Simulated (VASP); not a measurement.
# KTeO3 (Pm-3m) in VASP: further runs

The runs below take KTeO3 through single point, with PBEsol.

Everything below comes from runs of VASP 6.6.1. Logs are shortened: lines on timing, memory, paths and dates and some standing lists are left out, and cuts for length are marked.

### Step 1. The cell of the first run

It takes space group Pm-3m (No. 221, cubic). Conventional cell: a = 4.114 Å, b = 4.114 Å, c = 4.114 Å, α = 90.00°, β = 90.00°, γ = 90.00°. Within 3.8 Å of K (site symmetry m-3m) lie 12 O at 2.91 Å and 8 Te at 3.56 Å. Te (site symmetry m-3m) has 6 O at 2.06 Å within 2.7 Å. Within 2.7 Å of O (site symmetry 4/mmm) lie 2 Te at 2.06 Å.

### Step 2. Single point, PBEsol

The input, INCAR:

```
SYSTEM = KTeO3
ALGO = Normal
EDIFF = 1E-6
ENCUT = 600
GGA = PS
GGA_COMPAT = .False.
ISIF = 2
ISMEAR = 1
LASPH = .True.
LCHARG = .True.
LELF = .True.
LREAL = .False.
LVHAR = .True.
LWAVE = .False.
NBANDS = 24
NELM = 120
PREC = Accurate
SIGMA = 0.1
```

The input, KPOINTS:

```
Automatic mesh
0
Gamma
  6 6 6
  0.5 0.5 0.5
```

The input, POSCAR:

```
KTeO3
1.0
    4.1143910000      0.0000000000      0.0000000000
    0.0000000000      4.1143910000      0.0000000000
    0.0000000000      0.0000000000      4.1143910000
K Te O
1 1 3
Direct
    0.0000000000      0.0000000000      0.0000000000
    0.5000000000      0.5000000000      0.5000000000
    0.5000000000      0.5000000000      0.0000000000
    0.0000000000      0.5000000000      0.5000000000
    0.5000000000      0.0000000000      0.5000000000
```

Potentials or basis: VASP PAW PBE potentials, release 64 (K_sv, Te, O).

The run is started by

```console
cat potpaw_PBE.64/K_sv/POTCAR potpaw_PBE.64/Te/POTCAR potpaw_PBE.64/O/POTCAR > POTCAR
mpirun -np 1 vasp_std > vasp.out
```

OUTCAR:

```text
SYSTEM = KTeO3
   EDIFF = 1E-6
   ENCUT = 600
   GGA = PS
   ISIF = 2
   ISMEAR = 1
   LASPH = .True.
   LREAL = .False.
   NELM = 120
   PREC = Accurate

 ion  position               nearest neighbor table
   1  0.000  0.000  0.000-   2 3.56   2 3.56   2 3.56   2 3.56   2 3.56   2 3.56   2 3.56   2 3.56

   2  0.500  0.500  0.500-   3 2.06   4 2.06   5 2.06   3 2.06   5 2.06   4 2.06   1 3.56   1 3.56
                             1 3.56   1 3.56   1 3.56   1 3.56   1 3.56   1 3.56
   3  0.500  0.500  0.000-   2 2.06   2 2.06
   4  0.000  0.500  0.500-   2 2.06   2 2.06
   5  0.500  0.000  0.500-   2 2.06   2 2.06

  LATTYP: Found a simple cubic cell.
 ALAT       =     4.1143910000

  Lattice vectors:

 A1 = (   4.1143910000,   0.0000000000,   0.0000000000)
 A2 = (   0.0000000000,   4.1143910000,   0.0000000000)
 A3 = (   0.0000000000,   0.0000000000,   4.1143910000)

Analysis of symmetry for initial positions (statically):
=====================================================================
 Subroutine PRICEL returns:
 Original cell was already a primitive cell.

 Routine SETGRP: Setting up the symmetry group for a
 simple cubic supercell.

 Subroutine GETGRP returns: Found 48 space group operations
 (whereof 48 operations were pure point group operations)
 out of a pool of 48 trial point group operations.

The static configuration has the point symmetry O_h .

Analysis of symmetry for dynamics (positions and initial velocities):
=====================================================================
 Subroutine PRICEL returns:
 Original cell was already a primitive cell.

 Routine SETGRP: Setting up the symmetry group for a
 simple cubic supercell.

 Subroutine GETGRP returns: Found 48 space group operations
 (whereof 48 operations were pure point group operations)
 out of a pool of 48 trial point group operations.

The dynamic configuration has the point symmetry O_h .

 Subroutine INISYM returns: Found 48 space group operations
 (whereof 48 operations are pure point group operations),
 and found     1 'primitive' translations

----------------------------------------------------------------------------------------

                                     Primitive cell

  volume of cell :      69.6493

  direct lattice vectors                    reciprocal lattice vectors
     4.114391000  0.000000000  0.000000000     0.243049336  0.000000000  0.000000000
     0.000000000  4.114391000  0.000000000     0.000000000  0.243049336  0.000000000
     0.000000000  0.000000000  4.114391000     0.000000000  0.000000000  0.243049336

  length of vectors
     4.114391000  4.114391000  4.114391000     0.243049336  0.243049336  0.243049336

  position of ions in fractional coordinates (direct lattice)
     0.000000000  0.000000000  0.000000000
     0.500000000  0.500000000  0.500000000
     0.500000000  0.500000000  0.000000000
     0.000000000  0.500000000  0.500000000
     0.500000000  0.000000000  0.500000000

  ion indices of the primitive-cell ions
   primitive index   ion index
                 1           1
                 2           2
                 3           3
                 4           4
                 5           5

----------------------------------------------------------------------------------------

 KPOINTS: Automatic mesh

Automatic generation of k-mesh.
 Grid dimensions read from file:
 generate k-points for:    6    6    6

 Generating k-lattice:

  Cartesian coordinates                     Fractional coordinates (reciprocal lattice)
     0.040508223  0.000000000  0.000000000     0.166666667  0.000000000  0.000000000
     0.000000000  0.040508223  0.000000000     0.000000000  0.166666667  0.000000000
     0.000000000  0.000000000  0.040508223     0.000000000  0.000000000  0.166666667

  Length of vectors
     0.040508223  0.040508223  0.040508223

  Shift w.r.t. Gamma in fractional coordinates (k-lattice)
     0.500000000  0.500000000  0.500000000

 Subroutine IBZKPT returns following result:
 ===========================================

 Found     10 irreducible k-points:

 Following reciprocal coordinates:
            Coordinates               Weight
  0.083333  0.083333  0.083333      8.000000
  0.250000  0.083333  0.083333     24.000000
  0.416667  0.083333  0.083333     24.000000
  0.250000  0.250000  0.083333     24.000000
  0.416667  0.250000  0.083333     48.000000
  0.416667  0.416667  0.083333     24.000000
  0.250000  0.250000  0.250000      8.000000
  0.416667  0.250000  0.250000     24.000000
  0.416667  0.416667  0.250000     24.000000
  0.416667  0.416667  0.416667      8.000000
   k-points           NKPTS =     10   k-points in BZ     NKDIM =     10   number of bands    NBANDS=     24
   number of dos      NEDOS =    301   number of ions     NIONS =      5
   total plane-waves  NPLWV =  46656
   dimension x,y,z NGX =    36 NGY =   36 NGZ =   36
   dimension x,y,z NGXF=    72 NGYF=   72 NGZF=   72
   ions per type =               1   1   3
   NGX,Y,Z   is equivalent  to a cutoff of  14.55, 14.55, 14.55 a.u.
   NGXF,Y,Z  is equivalent  to a cutoff of  29.09, 29.09, 29.09 a.u.
 SYSTEM =  KTeO3
   PREC   = accura    normal or accurate (medium, high low for compatibility)
   ISTART =      0    job   : 0-new  1-cont  2-samecut
   ICHARG =      2    charge: 1-file 2-atom 10-const
   ISPIN  =      1    spin polarized calculation?
   LNONCOLLINEAR =      F non collinear calculations
   LSORBIT =      F    spin-orbit coupling
   LASPH  =      T    aspherical Exc in radial PAW
   ENCUT  =  600.0 eV  44.10 Ry    6.64 a.u.   8.22  8.22  8.22*2*pi/ulx,y,z
   NELM   =    120;   NELMIN=  2; NELMDL= -5     # of ELM steps
   EDIFF  = 0.1E-05   stopping-criterion for ELM
   LREAL  =      F    real-space projection
   EDIFFG = 0.1E-04   stopping-criterion for IOM
   NSW    =      0    number of steps for IOM
   IBRION =     -1    ionic relax: 0-MD 1-quasi-New 2-CG
   NFREE  =      0    steps in history (QN), initial steepest desc. (CG)
   ISIF   =      2    stress and relaxation
   ISYM   =      2    0-nonsym 1-usesym 2-fastsym
   POTIM  = 0.5000    time-step for ionic-motion
   TEBEG  =    0.0;   TEEND  =   0.0 temperature during run
   PSTRESS=    0.0 pullay stress
   NELECT =      33.0000    total number of electrons
   NUPDOWN=      -1.0000    fix difference up-down
   EMIN   =  10.00;   EMAX   =-10.00  energy-range for DOS
   EFERMI =   0.00;   METHOD = LEGACY
   ISMEAR =     1;   SIGMA  =   0.10  broadening in eV -4-tet -1-fermi 0-gaus
   EFERMI_NEDOS =   21; number of points for ismear=-14 and -15
   IALGO  =     38    algorithm
   IMIX   =      4    mixing-type and parameters
     AMIX     =   0.40;   BMIX     =  1.00
     AMIX_MAG =   1.60;   BMIX_MAG =  1.00
  volume/ion in A,a.u.               =      13.93        94.00
  Fermi-wavevector in a.u.,A,eV,Ry     =   1.276264  2.411790 22.161853  1.628850
  Thomas-Fermi vector in A             =   2.408930
   LORBIT       =      0    0 simple, 1 ext, 2 COOP (PROOUT), +10 PAW based schemes
   GGA     = PS    functional components
   LHFCALC =     F    Hartree Fock is set to
   AEXX    =    0.0000 exact exchange contribution
   IVDW    =     0    specifies the selected vdW correction
   LEPSILON=     F    determine dielectric tensor
   LRPA    =     F    only Hartree local field effects (RPA)
 non-spin polarized calculation
 Methfessel and Paxton  Order N= 1 SIGMA  =   0.10
  energy-cutoff  :      600.00
  volume of cell :       69.65
 maximum number of plane-waves:      2343
 NGX is ok and might be reduce to    36
   NGX = 17   NGY = 17   NGZ = 17

 number of electron      32.9999989 magnetization

 Free energy of the ion-electron system (eV)
  ---------------------------------------------------
  ext. energy  EPLUGINS =         0.00000000
  ---------------------------------------------------
  free energy    TOTEN  =       -26.81360210 eV

  energy without entropy =      -26.80794755  energy(sigma->0) =      -26.81171725

 E-fermi :   4.3855     XC(G=0): -10.5605

 val. band max:        3.9495372857   @ k =   0.4167   0.0833   0.0833
 cond. band min:       4.3948548771   @ k =   0.4167   0.2500   0.0833
 fundamental gap:      0.4453175914
 Fermi energy:         4.3855007732

 k-point     1 :       0.0833    0.0833    0.0833
  band No.  band energies     occupation
      1     -23.8797      2.00000
      2     -15.7494      2.00000
      3     -12.9610      2.00000
      4     -12.9610      2.00000
      5      -7.5139      2.00000
      6      -7.5139      2.00000
[... 16 lines left out ...]
     23      12.2232      0.00000
     24      12.9818      0.00000

 k-point     2 :       0.2500    0.0833    0.0833
  band No.  band energies     occupation
      1     -23.8722      2.00000
      2     -15.5465      2.00000
      3     -13.3262      2.00000
      4     -12.9513      2.00000
      5      -7.4886      2.00000
      6      -7.4868      2.00000
[... 16 lines left out ...]
     23      12.1651      0.00000
     24      12.8017      0.00000

 k-point     3 :       0.4167    0.0833    0.0833
  band No.  band energies     occupation
      1     -23.8647      2.00000
      2     -15.2585      2.00000
      3     -13.7712      2.00000
      4     -12.9416      2.00000
      5      -7.4630      2.00000
      6      -7.4486      2.00000
[... 16 lines left out ...]
     23      13.0338      0.00000
     24      13.3752      0.00000
[... 136 lines left out ...]
 k-point     9 :       0.4167    0.4167    0.2500
  band No.  band energies     occupation
      1     -23.8484      2.00000
      2     -14.3815      2.00000
      3     -13.7944      2.00000
      4     -13.6721      2.00000
      5      -8.7572      2.00000
      6      -7.5679      2.00000
[... 16 lines left out ...]
     23      13.7701      0.00000
     24      14.0561      0.00000

 k-point    10 :       0.4167    0.4167    0.4167
  band No.  band energies     occupation
      1     -23.8438      2.00000
      2     -14.0642      2.00000
      3     -13.7688      2.00000
      4     -13.7688      2.00000
      5      -9.6027      2.00000
      6      -7.6281      2.00000
[... 16 lines left out ...]
     23      13.7710      0.00000
     24      13.7710      0.00000

------------------------ aborting loop because EDIFF is reached ----------------------------------------

  FORCE on cell =-STRESS in cart. coord.  units (eV):
  Direction    XX          YY          ZZ          XY          YZ          ZX
  --------------------------------------------------------------------------------------
  -------------------------------------------------------------------------------------
  Total       -1.5142703     -1.5142703     -1.5142703      0.0000000      0.0000000      0.0000000
  in kB      -34.8335143    -34.8335143    -34.8335143      0.0000000      0.0000000      0.0000000
  external PRESSURE =     -34.8335143 kB  Pullay stress =       0.0000000 kB

 VOLUME and BASIS-vectors are now :
 -----------------------------------------------------------------------------
  energy-cutoff  :      600.00
  volume of cell :       69.65
      direct lattice vectors                 reciprocal lattice vectors
     4.114391000  0.000000000  0.000000000     0.243049336  0.000000000  0.000000000
     0.000000000  4.114391000  0.000000000     0.000000000  0.243049336  0.000000000
     0.000000000  0.000000000  4.114391000     0.000000000  0.000000000  0.243049336

 POSITION                                       TOTAL-FORCE (eV/Angst)
 -----------------------------------------------------------------------------------
      0.00000      0.00000      0.00000         0.000000      0.000000      0.000000
      2.05720      2.05720      2.05720         0.000000      0.000000      0.000000
      2.05720      2.05720      0.00000         0.000000      0.000000      0.000000
      0.00000      2.05720      2.05720         0.000000      0.000000      0.000000
      2.05720      0.00000      2.05720         0.000000      0.000000      0.000000
 -----------------------------------------------------------------------------------
    total drift:                                0.000000      0.000000      0.000000

  FREE ENERGIE OF THE ION-ELECTRON SYSTEM (eV)
  ---------------------------------------------------
  free  energy   TOTEN  =       -26.8136021050 eV

  energy  without entropy=      -26.8079475534  energy(sigma->0) =      -26.81171725
```

Wall time 27 s (1 thread of Intel Xeon Platinum 8259CL at 2.50GHz (Skylake/Cascade Lake), shared host); peak memory 0.21 GiB.

Results:

```yaml
Free_energy: -26.8136 eV
Pressure: -3.5 GPa
Band_gap_on_the_k_mesh: zero (an odd number of electrons rules out a gap without spin polarisation)
```

Levels at points of the mesh, in eV from the Fermi level:
| k point | band 13 | band 14 | band 15 | band 16 | band 17 | band 18 | band 19 | band 20 |
| --- | --- | --- | --- | --- | --- | --- | --- | --- |
| (0.08, 0.08, 0.08) | -2.35 | -2.23 | -2.16 | -2.16 | -2.13 | 5.93 | 6.98 | 6.98 |

Caveat: the cell stands under tension; the PAW data sets were made with another functional, which shifts forces and pressure a little; spin-orbit coupling is left out, which moves the levels of the heavy elements; an odd number of electrons without spin polarisation forces a metal; a magnetic or distorted state may lie lower.

### Step 3. Single point, PBEsol

The input, INCAR:

```
SYSTEM = KTeO3
PREC = Accurate
ENCUT = 600
EDIFF = 1E-6
ISMEAR = 1
SIGMA = 0.05
LREAL = .False.
LASPH = .True.
NELM = 120
ALGO = Normal
ISIF = 2
LWAVE = .False.
LCHARG = .True.
GGA = PS
LELF = .True.
LVHAR = .True.
NBANDS = 24
GGA_COMPAT = .False.
```

KPOINTS is that of step 2.

POSCAR is that of step 2.

Potentials or basis: VASP PAW PBE potentials, release 64 (K_sv, Te, O).

The run is started by

```console
cat potpaw_PBE.64/K_sv/POTCAR potpaw_PBE.64/Te/POTCAR potpaw_PBE.64/O/POTCAR > POTCAR
mpirun -np 1 vasp_std > vasp.out
```

It took 30 s on 1 thread of Intel Xeon Platinum 8259CL at 2.50GHz (Skylake/Cascade Lake), shared host; peak memory 0.21 GiB.

The run converged. Its results:

* Free energy: -26.8106 eV
* Pressure: -3.5 GPa
* Band gap on the k mesh: zero (an odd number of electrons rules out a gap without spin polarisation)

Levels at points of the mesh, in eV from the Fermi level:
```
           k point  band 12  band 13  band 14  band 15  band 16  band 17  band 18  band 19  band 20  band 21
(0.08, 0.08, 0.08)    -2.35    -2.35    -2.24    -2.17    -2.17    -2.13     5.92     6.98     6.98     7.66
```

Caveat: the cell stands under tension; the PAW data sets were made with another functional, which shifts forces and pressure a little; spin-orbit coupling is left out, which moves the levels of the heavy elements; an odd number of electrons without spin polarisation forces a metal; a magnetic or distorted state may lie lower.

The gap in the log of VASP goes by the Fermi energy; the results here count the filled bands.